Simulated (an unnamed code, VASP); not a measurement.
# Sn8F31 (V_F1): VASP beside the unnamed code, part 2 of 2

One calculation is typed for both programs; each brings its own data sets. How far apart do they land? The cell is taken from a series of runs on this material, whose earlier steps may have relaxed, scaled, displaced or heated it; both programs get it as it stands.

VASP 6.6.1 and the unnamed code.

So far: Set-up; the unnamed code: single point, PBE0 form with 39.1 % exact exchange.

**3. VASP: single point, PBE0 form with 39.1 % exact exchange**

Level of this step: PBE0 form with an exact-exchange share of 0.391; plane waves and PAW (Sn_d, F) (VASP).

The same cell, functional and mesh now go to VASP, with its own data sets.

Lines of VASP's logs that name or quote its potential files are left out.

The run reads the wave functions of an earlier VASP run, which isn't shown here.

The input, INCAR:

```
SYSTEM = Sn8F31
PREC = Accurate
ENCUT = 520
EDIFF = 1E-06
NELM = 100
ISMEAR = 0
SIGMA = 0.01
LREAL = Auto
ALGO = Normal
LHFCALC = .TRUE.
AEXX = 0.391
GGA = PE
LASPH = .TRUE.
NELECT = 330
NBANDS = 192
PRECFOCK = Fast
LORBIT = 11
LWAVE = .FALSE.
LCHARG = .FALSE.
ISIF = 2
```

The input, POSCAR:

```
Sn8F31
1.0
   -4.0413316622      4.0413316622      7.5705417103
    4.0413316622     -4.0413316622      7.5705417103
    4.0413316622      4.0413316622     -7.5705417103
Sn F
8 31
Direct
    0.9959739947      0.9956283391      0.9947265893
    0.9990272448      0.9977643993      0.4990363580
    0.0060733401      0.4998743367      0.0038251389
    0.9957733588      0.4968474505      0.4957237272
    0.5010715501      0.0023911043      0.0013271282
    0.4974674369      0.9956799254      0.4957285211
    0.4973581806      0.4970563612      0.9968902540
    0.5139675507      0.5101893193      0.5067790660
    0.3760392403      0.3752359629      0.0032366783
    0.2479394221      0.0068868062      0.2555878578
    0.0081581414      0.2475888363      0.2563843823
    0.1299522590      0.1286855485      0.0121360027
    0.2472654243      0.9984798939      0.7467431271
    0.9995645100      0.2456666029      0.7471263651
    0.1231091573      0.1226800409      0.4967722496
    0.3744103182      0.8737540951      0.0000198255
    0.2464956718      0.4965353803      0.2453800106
    0.9989697385      0.7495774958      0.2512735979
    0.1331855429      0.6275456692      0.0038276951
    0.3755325523      0.8689852923      0.4966229413
    0.2470127351      0.4888448192      0.7381109635
    0.0069004508      0.7502895949      0.7522545481
    0.1319026117      0.6131807529      0.4985582116
    0.8759712340      0.3730583947      0.0008862464
    0.7503545843      0.9971374762      0.2509791519
    0.4970475606      0.2436372394      0.2415363807
    0.6298081936      0.1293627096      0.0022592856
    0.8692432196      0.3748241174      0.4967729349
    0.7512891180      0.0059571916      0.7511185598
    0.4897562874      0.2464909822      0.7387484078
    0.6126448998      0.1329759347      0.4985860856
    0.8696805446      0.8688394598      0.9912896559
    0.7518613774      0.4990344325      0.2433102849
    0.5013306263      0.7520611531      0.2446729657
    0.6101325554      0.6088276674      0.9718341078
    0.8726252666      0.8713724550      0.4983218928
    0.7636458930      0.4990898867      0.7597088196
    0.4982582363      0.7593277528      0.7558356801
    0.6377091411      0.6363131283      0.5003293806
```

The input, KPOINTS:

```
Automatic mesh
0
Gamma
1 1 1
0 0 0
```

Potentials, in the order of the species: Sn_d and F (PBE family, release 64).

On the command line:

```
$ export OMP_NUM_THREADS=3
$ mpirun -np 1 vasp_gam
```

Numbers of over 12 decimals in the logs are rounded to 6 here.

What it wrote:

```text
[banner, memory and clock lines left out]
running    1 mpi-ranks, on    1 nodes
[...]
Offloading initialized ...    1 GPUs detected
[...]
LDA part: xc-table for (Slater+PW92), standard interpolation
 found WAVECAR, reading the header
 POSCAR, INCAR and KPOINTS ok, starting setup
[...]
reading WAVECAR
 the WAVECAR file was read successfully
 initial charge from wavefunction
 entering main loop
       N       E                     dE             d eps       ncg     rms          rms(c)
DAV:   1    -0.285869683909E+03   -0.28587E+03   -0.12578E+01   456   0.186E+01    0.397E+00
DAV:   2    -0.286351674403E+03   -0.48199E+00   -0.19466E+00   528   0.546E+00    0.388E+00
DAV:   3    -0.286246101789E+03    0.10557E+00   -0.23696E-01   584   0.295E+00    0.264E+00
DAV:   4    -0.286230323653E+03    0.15778E-01   -0.12616E-01   544   0.140E+00    0.168E+00
[...]
DAV:  12    -0.286223978515E+03   -0.53250E-05   -0.23540E-05   384   0.111E-02    0.237E-02
DAV:  13    -0.286223980075E+03   -0.15608E-05   -0.47232E-06   288   0.825E-03    0.145E-02
DAV:  14    -0.286223980069E+03    0.61100E-08   -0.11440E-06   248   0.697E-03
   1 F= -.28622398E+03 E0= -.28622398E+03  d E =-.432350E-11
```

From OUTCAR (step 3):

```text
  Total       22.3235114     22.4084815     11.3169766      0.0458640      0.2968776      0.2418797
  in kB       72.3164597     72.5917180     36.6610640      0.1485753      0.9617277      0.7835633
  external PRESSURE =      60.5230806 kB  Pullay stress =       0.0000000 kB

 POSITION                                       TOTAL-FORCE (eV/Angst)
 -----------------------------------------------------------------------------------
      4.01862      4.02142      7.54689         0.026001      0.017183      0.069285
      2.01167      2.02188     11.33882         0.000477      0.003436     -0.048222
      2.01107     -1.98015      3.80134        -0.004169      0.001998     -0.070933
     -0.01294      4.01971      7.54705        -0.022573      0.015970      0.070176
     -2.00997      2.02070      3.80144         0.002233     -0.013214     -0.067778
      4.01685     -0.01004      7.55100         0.022323     -0.023593      0.069152
      4.02754      4.02998     -0.01874        -0.022592     -0.024022      0.072725
      2.03279      2.06333      3.91683        -0.002567      0.010588     -0.749445
      0.00983      0.01633      5.66306        -0.023042     -0.025612      0.321645
      0.05874      2.00709     -0.00577        -0.018221     -0.004351     -0.010052
      2.00375      0.06852     -0.00483        -0.006738     -0.023341     -0.005482
      0.04393      0.05416      1.86615        -0.042309     -0.045656     -0.328660
      6.05374     -0.01807      3.77772         0.001936     -0.162626     -0.002851
     -0.02737      6.06614      3.77092        -0.163485      0.002925      0.003807
[...]
-----------------------------------------------------------------------------------
    total drift:                                0.026276      0.008745     -0.065929

  FREE ENERGIE OF THE ION-ELECTRON SYSTEM (eV)
  ---------------------------------------------------
  free  energy   TOTEN  =      -286.2239800693 eV

  energy  without entropy=     -286.2239800693  energy(sigma->0) =     -286.22398007

[... 3 further parts left out ...]
[key lines of the parts left out:]
E-fermi :   2.1302
```

The run ends at a pressure of 6.05 GPa, with forces up to 0.84 eV/Å.

**4. Side by side**

Known differences besides the potentials themselves: exact exchange at q = 0 is treated differently, which shows on coarse meshes; VASP keeps PBE cores, the unnamed code makes them for the functional; fixed occupations in the unnamed code, narrow Gaussian smearing in VASP; the cutoff is 420 eV in the unnamed code and 520 eV in VASP (PREC = Accurate, projectors in real space); VASP takes a coarser grid for exact exchange (PRECFOCK = Fast). Total energies have different zeros and are not compared.

The two programs side by side:

```tsv
quantity	unnamed code	VASP	difference
gap on the k mesh (eV)	3.384	3.673	-0.289
```

Forces on 8 of the 39 atoms, those with the largest forces and the largest differences (eV/Å; atoms numbered as in POSCAR):

```tsv
atom	unnamed code x, y, z	VASP x, y, z
Sn8	-0.001, 0.005, -0.676	-0.003, 0.011, -0.749
F17	0.000, -1.063, 0.136	0.001, -0.826, 0.123
F23	0.065, -0.073, -0.599	0.050, -0.051, -0.330
F26	-1.066, 0.000, 0.132	-0.830, 0.000, 0.119
F31	-0.081, 0.071, -0.599	-0.060, 0.053, -0.331
F35	0.092, 0.085, -0.605	0.070, 0.063, -0.335
F37	-0.003, 1.068, 0.128	-0.004, 0.833, 0.116
F38	1.068, -0.003, 0.129	0.832, -0.005, 0.118
```

The forces differ by 98 meV/Å r.m.s., which is 49.7 % of the r.m.s. force of 0.198 eV/Å (both taken over all components). A gap on the mesh is an upper bound, since the band edges may lie between its points. The cell carries a charge of -1 e against a uniform background, so its pressure also hangs on how the neutralising background is counted, and in a defect's cell a gap may be the spacing between its levels.

**5. Outcome**

```yaml
r_m_s_force_difference_single_point_pbe0_form_with_39p1_exact_exchange: 98 meV/Å
difference_in_gap_on_the_k_mesh_single_point_pbe0_form_with_39p1_exact_exchange: -0.29 eV
```

**Reading.** The r.m.s. force difference is 98 meV/Å (single point, PBE0 form with 39.1 % exact exchange), beyond the 12 meV/Å picked in this series as the mark of a large difference. By the marks of this series, far apart in the single point, PBE0 form with 39.1 % exact exchange pair: the r.m.s. force difference, 98 meV/Å and the difference in gap on the k mesh, -0.29 eV. What causes the difference of the single point, PBE0 form with 39.1 % exact exchange pair stays open here. Such differences can come from data sets, numerical settings and the points named under the comparisons, not from the functional's error against experiment.

[Lines on the potential files, build, host, timing and source positions are cut from VASP's logs without a mark.]

[Logs are printed without paths, hosts, clocks, repeated set-up lines and the standing remarks that a program may print on its own settings, such as how far it seeks lower states.]

[Hosts, paths, dates, database ids (printed as entryN), source tags and the programs' standing remarks are cut or masked in the printed files.]

[VASP runs that did not converge can be left out without a line of their own.]
